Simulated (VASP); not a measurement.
# MgS (Fm-3m) in VASP: single point with PBEsol

Aim: the single point of MgS with PBEsol.

All numbers are computed with VASP 6.6.1; they aren't measurements. Logs are shortened: lines on timing, memory, paths and dates and some standing lists are left out, and cuts for length are marked.

## Step 1: The cell of the first run

It takes space group Fm-3m (No. 225, cubic). The conventional cell has a = 5.182 Å, b = 5.182 Å, c = 5.182 Å, α = 90.00°, β = 90.00°, γ = 90.00°. Mg (site symmetry m-3m) has 6 S at 2.59 Å within 3.4 Å. Within 3.4 Å of S (site symmetry m-3m) lie 6 Mg at 2.59 Å.

## Step 2: Single point, PBEsol

The input, INCAR:

```
PREC = Accurate
ENCUT = 520
EDIFF = 1E-6
ISMEAR = 0
SIGMA = 0.01
LREAL = F
LASPH = T
NELM = 100
ALGO = Normal
ISIF = 2
LWAVE = F
LCHARG = F
GGA = PS
NBANDS = 11
```

The input, KPOINTS:

```
Automatic mesh
0
Gamma
  8 8 8
```

The input, POSCAR:

```
MgS
1.0
    0.0000000000      2.5909562123      2.5909562123
    2.5909562123      0.0000000000      2.5909562123
    2.5909562123      2.5909562123      0.0000000000
Mg S
1 1
Direct
    0.0000000000      0.0000000000      0.0000000000
    0.5000000000      0.5000000000      0.5000000000
```

Potentials or basis: VASP PAW PBE potentials, release 64 (Mg, S).

Launch:

```console
$ cat potpaw_PBE.64/Mg/POTCAR potpaw_PBE.64/S/POTCAR > POTCAR
$ mpirun -np 1 vasp_std > vasp.out
```

OUTCAR:

```text
PREC = Accurate
   ENCUT = 520
   EDIFF = 1E-6
   ISMEAR = 0
   LREAL = F
   LASPH = T
   NELM = 100
   ISIF = 2
   GGA = PS

 ion  position               nearest neighbor table
   1  0.000  0.000  0.000-   2 2.59   2 2.59   2 2.59   2 2.59   2 2.59   2 2.59
   2  0.500  0.500  0.500-   1 2.59   1 2.59   1 2.59   1 2.59   1 2.59   1 2.59

  LATTYP: Found a face centered cubic cell.
 ALAT       =     5.1819124246

  Lattice vectors:

 A1 = (   0.0000000000,   2.5909562123,   2.5909562123)
 A2 = (   2.5909562123,   0.0000000000,   2.5909562123)
 A3 = (   2.5909562123,   2.5909562123,   0.0000000000)

Analysis of symmetry for initial positions (statically):
=====================================================================
 Subroutine PRICEL returns:
 Original cell was already a primitive cell.

 Routine SETGRP: Setting up the symmetry group for a
 face centered cubic supercell.

 Subroutine GETGRP returns: Found 48 space group operations
 (whereof 48 operations were pure point group operations)
 out of a pool of 48 trial point group operations.

The static configuration has the point symmetry O_h .

Analysis of symmetry for dynamics (positions and initial velocities):
=====================================================================
 Subroutine PRICEL returns:
 Original cell was already a primitive cell.

 Routine SETGRP: Setting up the symmetry group for a
 face centered cubic supercell.

 Subroutine GETGRP returns: Found 48 space group operations
 (whereof 48 operations were pure point group operations)
 out of a pool of 48 trial point group operations.

The dynamic configuration has the point symmetry O_h .

 Subroutine INISYM returns: Found 48 space group operations
 (whereof 48 operations are pure point group operations),
 and found     1 'primitive' translations

----------------------------------------------------------------------------------------

                                     Primitive cell

  volume of cell :      34.7865

  direct lattice vectors                    reciprocal lattice vectors
     0.000000000  2.590956212  2.590956212    -0.192978946  0.192978946  0.192978946
     2.590956212  0.000000000  2.590956212     0.192978946 -0.192978946  0.192978946
     2.590956212  2.590956212  0.000000000     0.192978946  0.192978946 -0.192978946

  length of vectors
     3.664165415  3.664165415  3.664165415     0.334249340  0.334249340  0.334249340

  position of ions in fractional coordinates (direct lattice)
     0.000000000  0.000000000  0.000000000
     0.500000000  0.500000000  0.500000000

  ion indices of the primitive-cell ions
[... 79 lines left out ...]
   IBRION =     -1    ionic relax: 0-MD 1-quasi-New 2-CG
   NFREE  =      0    steps in history (QN), initial steepest desc. (CG)
   ISIF   =      2    stress and relaxation
   ISYM   =      2    0-nonsym 1-usesym 2-fastsym
   POTIM  = 0.5000    time-step for ionic-motion
   TEBEG  =    0.0;   TEEND  =   0.0 temperature during run
   PSTRESS=    0.0 pullay stress
   NELECT =       8.0000    total number of electrons
   NUPDOWN=      -1.0000    fix difference up-down
   EMIN   =  10.00;   EMAX   =-10.00  energy-range for DOS
   EFERMI =   0.00;   METHOD = LEGACY
   ISMEAR =     0;   SIGMA  =   0.01  broadening in eV -4-tet -1-fermi 0-gaus
   EFERMI_NEDOS =   21; number of points for ismear=-14 and -15
   IALGO  =     38    algorithm
   IMIX   =      4    mixing-type and parameters
     AMIX     =   0.40;   BMIX     =  1.00
     AMIX_MAG =   1.60;   BMIX_MAG =  1.00
  volume/ion in A,a.u.               =      17.39       117.38
  Fermi-wavevector in a.u.,A,eV,Ry     =   1.003001  1.895397 13.687614  1.006011
  Thomas-Fermi vector in A             =   2.135525
   LORBIT       =      0    0 simple, 1 ext, 2 COOP (PROOUT), +10 PAW based schemes
   GGA     = PS    functional components
   LHFCALC =     F    Hartree Fock is set to
   AEXX    =    0.0000 exact exchange contribution
   IVDW    =     0    specifies the selected vdW correction
   LEPSILON=     F    determine dielectric tensor
   LRPA    =     F    only Hartree local field effects (RPA)
 non-spin polarized calculation
 Gauss-broadening in eV      SIGMA  =   0.01
  energy-cutoff  :      520.00
  volume of cell :       34.79
 maximum number of plane-waves:       960
   NGX = 13   NGY = 13   NGZ = 13

 number of electron       7.9999999 magnetization

 Free energy of the ion-electron system (eV)
  ---------------------------------------------------
  ext. energy  EPLUGINS =         0.00000000
  ---------------------------------------------------
  free energy    TOTEN  =        -9.07505881 eV

  energy without entropy =       -9.07505881  energy(sigma->0) =       -9.07505881

 E-fermi :   3.8588     XC(G=0):  -9.8878

 val. band max:        3.7864221759   @ k =   0.0000   0.0000   0.0000
 cond. band min:       6.5161476231   @ k =   0.5000   0.5000   0.0000
 fundamental gap:      2.7297254472
 Fermi energy:         3.8587654107

 k-point     1 :       0.0000    0.0000    0.0000
  band No.  band energies     occupation
      1      -8.9683      2.00000
      2       3.7864      2.00000
      3       3.7864      2.00000
      4       3.7864      2.00000
      5       7.4767      0.00000
      6      11.6327      0.00000
      7      11.6327      0.00000
      8      11.6327      0.00000
      9      14.1114      0.00000
     10      14.1114      0.00000
     11      16.1119      0.00000
[... 309 lines left out ...]
 k-point    24 :      -0.3750    0.2500    0.1250
  band No.  band energies     occupation
      1      -7.4059      2.00000
      2      -0.6403      2.00000
      3       1.5715      2.00000
      4       2.5942      2.00000
      5       9.3189      0.00000
      6       9.8015      0.00000
      7      12.1719      0.00000
      8      13.1772      0.00000
      9      16.0021      0.00000
     10      17.1061      0.00000
     11      19.2802      0.00000

 [... further k-points ...]
[... 5 lines left out ...]
  --------------------------------------------------------------------------------------
  -------------------------------------------------------------------------------------
  Total       -0.0422367     -0.0422367     -0.0422367      0.0000000      0.0000000     -0.0000000
  in kB       -1.9453188     -1.9453188     -1.9453188      0.0000000      0.0000000     -0.0000000
  external PRESSURE =      -1.9453188 kB  Pullay stress =       0.0000000 kB

 VOLUME and BASIS-vectors are now :
 -----------------------------------------------------------------------------
  energy-cutoff  :      520.00
  volume of cell :       34.79
      direct lattice vectors                 reciprocal lattice vectors
     0.000000000  2.590956212  2.590956212    -0.192978946  0.192978946  0.192978946
     2.590956212  0.000000000  2.590956212     0.192978946 -0.192978946  0.192978946
     2.590956212  2.590956212  0.000000000     0.192978946  0.192978946 -0.192978946

 POSITION                                       TOTAL-FORCE (eV/Angst)
 -----------------------------------------------------------------------------------
      0.00000      0.00000      0.00000         0.000000     -0.000000      0.000000
      2.59096      2.59096      2.59096        -0.000000      0.000000     -0.000000
 -----------------------------------------------------------------------------------
    total drift:                                0.000000      0.000000      0.000000

  FREE ENERGIE OF THE ION-ELECTRON SYSTEM (eV)
  ---------------------------------------------------
  free  energy   TOTEN  =        -9.0750588110 eV

  energy  without entropy=       -9.0750588110  energy(sigma->0) =       -9.07505881
```

OSZICAR:

```text
N       E                     dE             d eps       ncg     rms          rms(c)
DAV:   1     0.222368313429E+02    0.22237E+02   -0.35689E+03   662   0.587E+02
DAV:   2    -0.803790121337E+01   -0.30275E+02   -0.28423E+02   804   0.103E+02
DAV:   3    -0.943371358304E+01   -0.13958E+01   -0.13930E+01   826   0.233E+01
DAV:   4    -0.944162264449E+01   -0.79091E-02   -0.79085E-02   743   0.210E+00
DAV:   5    -0.944169525152E+01   -0.72607E-04   -0.72606E-04   785   0.202E-01    0.416E+00
DAV:   6    -0.911859736291E+01    0.32310E+00   -0.67879E-01   728   0.321E+00    0.314E+00
DAV:   7    -0.907787021631E+01    0.40727E-01   -0.18516E-01   761   0.182E+00    0.194E+00
DAV:   8    -0.907529404245E+01    0.25762E-02   -0.10402E-02   689   0.582E-01    0.748E-01
DAV:   9    -0.907506847966E+01    0.22556E-03   -0.53292E-04   734   0.127E-01    0.314E-01
DAV:  10    -0.907506037788E+01    0.81018E-05   -0.17617E-04   731   0.586E-02    0.316E-02
DAV:  11    -0.907505904342E+01    0.13345E-05   -0.41111E-06   737   0.105E-02    0.176E-02
DAV:  12    -0.907505881096E+01    0.23246E-06   -0.44411E-07   430   0.373E-03
   1 F= -.90750588E+01 E0= -.90750588E+01  d E =-.616873E-27
```

stdout:

```text
POSCAR found type information on POSCAR MgS
 POSCAR found :  2 types and       2 ions
 scaLAPACK will be used
 -----------------------------------------------------------------------------
|                                                                             |
|                                                                             |
|     You enforced a specific xc type in the INCAR file but a different       |
|     I HOPE YOU KNOW WHAT YOU ARE DOING!                                     |
|                                                                             |
 -----------------------------------------------------------------------------

 LDA part: xc-table for (Slater+PW92), standard interpolation
 POSCAR, INCAR and KPOINTS ok, starting setup
 FFT: planning ... GRIDC
 FFT: planning ... GRID_SOFT
 FFT: planning ... GRID
 WAVECAR not read
 entering main loop
```

Run time: 8.9 s. Hardware: 1 thread of Intel Xeon 8259CL, shared host; peak memory 0.16 GiB.

What came out:

- Free energy: -9.0751 eV
- Pressure: -0.2 GPa
- Band gap on the k mesh: 2.73 eV (least direct gap 3.69 eV)

Caveat: the PAW data sets were made with another functional, which shifts forces and pressure a little.
